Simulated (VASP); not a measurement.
# TaBeB (P-6m2) in VASP: a series of runs

Runs on TaBeB. Level: r2SCAN. Tasks: single point.

Program: VASP 6.6.1. These are calculated values, not measurements. Logs are shortened: lines on timing, memory, paths and dates and some standing lists are left out, and cuts for length are marked.

### Step 1. The cell of the first run

The structure is hexagonal, space group P-6m2 (No. 187). The conventional cell has a = 3.198 Å, b = 3.198 Å, c = 3.274 Å, α = 90.00°, β = 90.00°, γ = 120.00°. Ta (site symmetry -6m2) has 6 Be at 2.47 Å and 6 B at 2.47 Å and 8 Ta at 3.20 to 3.27 Å within 3.3 Å. Within 2.5 Å of Be (site symmetry -6m2) lie 3 B at 1.85 Å and 6 Ta at 2.47 Å. B (site symmetry -6m2) has 3 Be at 1.85 Å and 6 Ta at 2.47 Å within 2.5 Å.

### Step 2. Single point, r2SCAN (biaxial strain in the a-b plane: -1.5 %)

POSCAR reads:

```
TaBeB
1.0
    3.1977098222      0.0000000000      0.0000000000
   -1.5988549111      2.7692979400      0.0000000000
    0.0000000000      0.0000000000      3.2735212072
Ta Be B
1 1 1
Direct
    0.3333333333      0.6666666667      0.0000000000
    0.6666666667      0.3333333333      0.5000000000
    0.0000000000      0.0000000000      0.5000000000
```

INCAR.step1 reads:

```
SYSTEM = TaBeB
PREC = Accurate
ENCUT = 520
ISMEAR = 0
SIGMA = 0.1
LREAL = .FALSE.
LASPH = .TRUE.
NELM = 100
NBANDS = 15
GGA = PE
ALGO = Normal
EDIFF = 1E-4
LWAVE = .TRUE.
LCHARG = .FALSE.
```

INCAR.step2 reads:

```
SYSTEM = TaBeB
PREC = Accurate
ENCUT = 520
EDIFF = 1E-7
ISMEAR = 0
SIGMA = 0.1
LREAL = .FALSE.
LASPH = .TRUE.
NELM = 100
ALGO = Normal
ISIF = 2
LWAVE = .FALSE.
LCHARG = .TRUE.
METAGGA = R2SCAN
LMIXTAU = .TRUE.
LELF = .TRUE.
LVHAR = .TRUE.
NBANDS = 15
ISTART = 1
```

KPOINTS reads:

```
Automatic mesh
0
G
  15 15 14
  0 0 0
```

Potentials or basis: VASP PAW PBE potentials, release 64 (Ta_pv, Be, B).

The run is started by

```sh
cat potpaw_PBE.64/Ta_pv/POTCAR potpaw_PBE.64/Be/POTCAR potpaw_PBE.64/B/POTCAR > POTCAR
cp INCAR.step1 INCAR
mpirun -np 1 vasp_std > vasp.out
cp INCAR.step2 INCAR
mpirun -np 1 vasp_std > vasp.out
```

OUTCAR:

```text
SYSTEM = TaBeB
   PREC = Accurate
   ENCUT = 520
   EDIFF = 1E-7
   ISMEAR = 0
   LREAL = .FALSE.
   LASPH = .TRUE.
   NELM = 100
   ISIF = 2
   METAGGA = R2SCAN
   ISTART = 1

 ion  position               nearest neighbor table
   1  0.333  0.667  0.000-   3 2.47   3 2.47   2 2.47   2 2.47   2 2.47   2 2.47   3 2.47   3 2.47
                             3 2.47   3 2.47   2 2.47   2 2.47
   2  0.667  0.333  0.500-   3 1.85   3 1.85   3 1.85   1 2.47   1 2.47   1 2.47   1 2.47   1 2.47
                             1 2.47
   3  0.000  0.000  0.500-   2 1.85   2 1.85   2 1.85   1 2.47   1 2.47   1 2.47   1 2.47   1 2.47
                             1 2.47

  LATTYP: Found a hexagonal cell.
 ALAT       =     3.1977098222
 C/A-ratio  =     1.0237080252

  Lattice vectors:

 A1 = (   3.1977098222,   0.0000000000,   0.0000000000)
 A2 = (  -1.5988549111,   2.7692979400,   0.0000000000)
 A3 = (   0.0000000000,   0.0000000000,   3.2735212072)

Analysis of symmetry for initial positions (statically):
=====================================================================
 Subroutine PRICEL returns:
 Original cell was already a primitive cell.

 Routine SETGRP: Setting up the symmetry group for a
 hexagonal supercell.

 Subroutine GETGRP returns: Found 12 space group operations
 (whereof 12 operations were pure point group operations)
 out of a pool of 24 trial point group operations.

The static configuration has the point symmetry D_3h.

Analysis of symmetry for dynamics (positions and initial velocities):
=====================================================================
 Subroutine PRICEL returns:
 Original cell was already a primitive cell.

 Routine SETGRP: Setting up the symmetry group for a
 hexagonal supercell.

 Subroutine GETGRP returns: Found 12 space group operations
 (whereof 12 operations were pure point group operations)
 out of a pool of 24 trial point group operations.

The dynamic configuration has the point symmetry D_3h.

 Subroutine INISYM returns: Found 12 space group operations
 (whereof 12 operations are pure point group operations),
 and found     1 'primitive' translations

----------------------------------------------------------------------------------------

                                     Primitive cell

  volume of cell :      28.9884

  direct lattice vectors                    reciprocal lattice vectors
     3.197709822  0.000000000  0.000000000     0.312723810  0.180551176  0.000000000
    -1.598854911  2.769297940  0.000000000     0.000000000  0.361102352  0.000000000
     0.000000000  0.000000000  3.273521207     0.000000000  0.000000000  0.305481448

  length of vectors
     3.197709822  3.197709822  3.273521207     0.361102352  0.361102352  0.305481448

  position of ions in fractional coordinates (direct lattice)
     0.333333333  0.666666667  0.000000000
     0.666666667  0.333333333  0.500000000
     0.000000000  0.000000000  0.500000000

  ion indices of the primitive-cell ions
   primitive index   ion index
                 1           1
                 2           2
                 3           3

----------------------------------------------------------------------------------------

 KPOINTS: Automatic mesh

Automatic generation of k-mesh.
 Grid dimensions read from file:
 generate k-points for:   15   15   14

 Generating k-lattice:

  Cartesian coordinates                     Fractional coordinates (reciprocal lattice)
     0.020848254  0.012036745  0.000000000     0.066666667  0.000000000  0.000000000
     0.000000000  0.024073490  0.000000000     0.000000000  0.066666667  0.000000000
     0.000000000  0.000000000  0.021820103     0.000000000  0.000000000  0.071428571

  Length of vectors
     0.024073490  0.024073490  0.021820103

  Shift w.r.t. Gamma in fractional coordinates (k-lattice)
     0.000000000  0.000000000  0.000000000

 Subroutine IBZKPT returns following result:
 ===========================================

 Found    216 irreducible k-points:

 Following reciprocal coordinates:
            Coordinates               Weight
  0.000000  0.000000  0.000000      1.000000
  0.066667  0.000000  0.000000      6.000000
  0.133333  0.000000  0.000000      6.000000
  0.200000 -0.000000  0.000000      6.000000
  0.266667  0.000000  0.000000      6.000000
  0.333333  0.000000  0.000000      6.000000
[... 16 lines left out ...]
  0.333333  0.200000  0.000000     12.000000
  0.400000  0.200000  0.000000      6.000000
 [... further k-points ...]
   k-points           NKPTS =    216   k-points in BZ     NKDIM =    216   number of bands    NBANDS=     15
   number of dos      NEDOS =    301   number of ions     NIONS =      3
   total plane-waves  NPLWV =  13824
   dimension x,y,z NGX =    24 NGY =   24 NGZ =   24
   dimension x,y,z NGXF=    48 NGYF=   48 NGZF=   48
   ions per type =               1   1   1
   NGX,Y,Z   is equivalent  to a cutoff of  12.48, 12.48, 12.19 a.u.
   NGXF,Y,Z  is equivalent  to a cutoff of  24.95, 24.95, 24.38 a.u.
 SYSTEM =  TaBeB
   PREC   = accura    normal or accurate (medium, high low for compatibility)
   ISTART =      1    job   : 0-new  1-cont  2-samecut
   ICHARG =      0    charge: 1-file 2-atom 10-const
   ISPIN  =      1    spin polarized calculation?
   LNONCOLLINEAR =      F non collinear calculations
   LSORBIT =      F    spin-orbit coupling
   LASPH  =      T    aspherical Exc in radial PAW
   ENCUT  =  520.0 eV  38.22 Ry    6.18 a.u.   5.95  5.95  6.09*2*pi/ulx,y,z
   NELM   =    100;   NELMIN=  2; NELMDL=  0     # of ELM steps
   EDIFF  = 0.1E-06   stopping-criterion for ELM
   LREAL  =      F    real-space projection
   EDIFFG = 0.1E-05   stopping-criterion for IOM
   NSW    =      0    number of steps for IOM
   IBRION =     -1    ionic relax: 0-MD 1-quasi-New 2-CG
   NFREE  =      0    steps in history (QN), initial steepest desc. (CG)
   ISIF   =      2    stress and relaxation
   ISYM   =      2    0-nonsym 1-usesym 2-fastsym
   POTIM  = 0.5000    time-step for ionic-motion
   TEBEG  =    0.0;   TEEND  =   0.0 temperature during run
   PSTRESS=    0.0 pullay stress
   NELECT =      16.0000    total number of electrons
   NUPDOWN=      -1.0000    fix difference up-down
   EMIN   =  10.00;   EMAX   =-10.00  energy-range for DOS
   EFERMI =   0.00;   METHOD = LEGACY
   ISMEAR =     0;   SIGMA  =   0.10  broadening in eV -4-tet -1-fermi 0-gaus
   EFERMI_NEDOS =   21; number of points for ismear=-14 and -15
   IALGO  =     38    algorithm
   IMIX   =      4    mixing-type and parameters
     AMIX     =   0.40;   BMIX     =  1.00
     AMIX_MAG =   1.60;   BMIX_MAG =  1.00
  volume/ion in A,a.u.               =       9.66        65.21
  Fermi-wavevector in a.u.,A,eV,Ry     =   1.342889  2.537693 24.536087  1.803352
  Thomas-Fermi vector in A             =   2.471007
   LORBIT       =      0    0 simple, 1 ext, 2 COOP (PROOUT), +10 PAW based schemes
   METAGGA = R2SCAN    functional components
   LHFCALC =     F    Hartree Fock is set to
   AEXX    =    0.0000 exact exchange contribution
   IVDW    =     0    specifies the selected vdW correction
   LEPSILON=     F    determine dielectric tensor
   LRPA    =     F    only Hartree local field effects (RPA)
 non-spin polarized calculation
 Gauss-broadening in eV      SIGMA  =   0.10
  energy-cutoff  :      520.00
  volume of cell :       28.99
 maximum number of plane-waves:       798
 NGX is ok and might be reduce to    24
   NGX = 11   NGY = 11   NGZ = 13

 number of electron      16.0000002 magnetization

 Free energy of the ion-electron system (eV)
  ---------------------------------------------------
  ext. energy  EPLUGINS =         0.00000000
  ---------------------------------------------------
  free energy    TOTEN  =       -62.38534686 eV

  energy without entropy =      -62.38407822  energy(sigma->0) =      -62.38471254

 E-fermi :   7.3413     XC(G=0): -13.6813

 val. band max:        7.3182260831   @ k =   0.3333   0.2000   0.0000
 cond. band min:       7.3470951217   @ k =   0.0667   0.0000   0.2857
 fundamental gap:      0.0288690386
 Fermi energy:         7.3412736956

 k-point     1 :       0.0000    0.0000    0.0000
  band No.  band energies     occupation
      1     -28.3363      2.00000
      2     -28.1164      2.00000
      3     -28.1164      2.00000
      4      -5.4532      2.00000
      5       4.1476      2.00000
      6       4.6406      2.00000
      7       4.6406      2.00000
      8       6.5579      2.00000
      9      10.2321      0.00000
     10      10.2321      0.00000
     11      12.6675      0.00000
     12      12.6675      0.00000
     13      13.9469      0.00000
     14      14.9837      0.00000
     15      14.9837      0.00000

 k-point     2 :       0.0667    0.0000    0.0000
  band No.  band energies     occupation
      1     -28.3332      2.00000
      2     -28.1374      2.00000
      3     -28.1212      2.00000
      4      -5.3572      2.00000
      5       4.2084      2.00000
      6       4.4399      2.00000
      7       4.6946      2.00000
      8       6.3479      2.00000
      9      10.1854      0.00000
     10      10.5206      0.00000
     11      12.1646      0.00000
     12      12.3187      0.00000
     13      14.1162      0.00000
     14      15.5378      0.00000
     15      15.5562      0.00000

 k-point     3 :       0.1333    0.0000    0.0000
  band No.  band energies     occupation
      1     -28.3243      2.00000
      2     -28.1963      2.00000
      3     -28.1351      2.00000
      4      -5.0763      2.00000
      5       3.8969      2.00000
      6       4.3826      2.00000
      7       4.8421      2.00000
      8       5.8743      2.00000
      9      10.0565      0.00000
     10      11.1927      0.00000
     11      11.2546      0.00000
     12      11.7405      0.00000
     13      14.6621      0.00000
     14      16.5760      0.00000
     15      16.7358      0.00000

 k-point     4 :       0.2000   -0.0000    0.0000
  band No.  band energies     occupation
      1     -28.3113      2.00000
      2     -28.2820      2.00000
      3     -28.1553      2.00000
      4      -4.6314      2.00000
      5       3.1777      2.00000
      6       4.5699      2.00000
      7       5.0422      2.00000
      8       5.3497      2.00000
      9       9.8749      0.00000
     10      10.5085      0.00000
     11      11.2976      0.00000
     12      11.9027      0.00000
     13      15.2618      0.00000
     14      17.2034      0.00000
     15      17.7255      0.00000
[... 307 lines left out ...]
 k-point    22 :       0.2667    0.2000    0.0000
  band No.  band energies     occupation
      1     -28.4928      2.00000
      2     -28.2903      2.00000
      3     -28.2679      2.00000
      4      -2.5160      2.00000
      5       1.2018      2.00000
      6       2.9212      2.00000
      7       4.5803      2.00000
      8       6.9840      2.00000
      9       7.6763      0.00000
     10       9.2997      0.00000
     11      12.0019      0.00000
     12      14.9514      0.00000
     13      16.2609      0.00000
     14      17.5340      0.00000
     15      18.5137      0.00000

 k-point    23 :       0.3333    0.2000    0.0000
  band No.  band energies     occupation
      1     -28.5196      2.00000
      2     -28.3200      2.00000
      3     -28.2606      2.00000
      4      -1.8488      2.00000
      5       0.5980      2.00000
      6       2.5902      2.00000
      7       4.5683      2.00000
      8       7.2467      1.81893
      9       7.3182      1.25553
     10       9.6432      0.00000
     11      11.6255      0.00000
     12      15.1070      0.00000
     13      16.7814      0.00000
     14      18.5018      0.00000
     15      18.5886      0.00000

 k-point    24 :       0.4000    0.2000    0.0000
  band No.  band energies     occupation
      1     -28.5286      2.00000
      2     -28.3309      2.00000
      3     -28.2581      2.00000
      4      -1.4986      2.00000
      5       0.2646      2.00000
      6       2.4807      2.00000
      7       4.5739      2.00000
      8       7.0897      1.99963
      9       7.3954      0.44394
     10      10.0888      0.00000
     11      11.1508      0.00000
     12      15.1271      0.00000
     13      17.2280      0.00000
     14      18.4621      0.00000
     15      18.7361      0.00000

 [... further k-points ...]

------------------------ aborting loop because EDIFF is reached ----------------------------------------

  FORCE on cell =-STRESS in cart. coord.  units (eV):
  Direction    XX          YY          ZZ          XY          YZ          ZX
  --------------------------------------------------------------------------------------
  -------------------------------------------------------------------------------------
  Total        1.7631247      1.7631247     -0.0200603     -0.0000000      0.0000000      0.0000000
  in kB       97.4472818     97.4472818     -1.1087280     -0.0000000      0.0000000      0.0000000
  external PRESSURE =      64.5952785 kB  Pullay stress =       0.0000000 kB

 VOLUME and BASIS-vectors are now :
 -----------------------------------------------------------------------------
  energy-cutoff  :      520.00
  volume of cell :       28.99
      direct lattice vectors                 reciprocal lattice vectors
     3.197709822  0.000000000  0.000000000     0.312723810  0.180551176  0.000000000
    -1.598854911  2.769297940  0.000000000     0.000000000  0.361102352  0.000000000
     0.000000000  0.000000000  3.273521207     0.000000000  0.000000000  0.305481448

 POSITION                                       TOTAL-FORCE (eV/Angst)
 -----------------------------------------------------------------------------------
     -0.00000      1.84620      0.00000        -0.000000      0.000000      0.000000
      1.59885      0.92310      1.63676        -0.000000      0.000000      0.000000
      0.00000      0.00000      1.63676         0.000000      0.000000      0.000000
 -----------------------------------------------------------------------------------
    total drift:                                0.000000     -0.000000     -0.000000

  FREE ENERGIE OF THE ION-ELECTRON SYSTEM (eV)
  ---------------------------------------------------
  free  energy   TOTEN  =       -62.3853468583 eV

  energy  without entropy=      -62.3840782215  energy(sigma->0) =      -62.38471254
```

Wall time 91 s (1 thread of Intel Xeon 6975P-C (Granite Rapids), shared host); peak memory 0.23 GiB.

What came out:

| Quantity | Value |
| --- | --- |
| Free energy | -62.3853 eV |
| Pressure | 6.5 GPa |
| Band gap on the k mesh | zero (band 8 reaches 7.93 eV, above the bottom of band 9 at 7.23 eV) |

Levels at points of the mesh, in eV from the Fermi level:
```csv
k point,band 4,band 5,band 6,band 7,band 8,band 9,band 10,band 11,band 12,band 13
"(0.00, 0.00, 0.00)",-12.79,-3.19,-2.70,-2.70,-0.78,2.89,2.89,5.33,5.33,6.61
"(0.00, 0.00, 0.50)",-9.42,-8.38,-0.80,-0.80,0.10,0.10,1.28,1.28,3.14,6.69
```

Caveat: the cell differs from its parent crystal (biaxial strain in the a-b plane: -1.5 %); the PAW data sets were made with another functional, which shifts forces and pressure a little; spin-orbit coupling is left out, which moves the levels of the heavy elements.

[end of part 1 of 2]
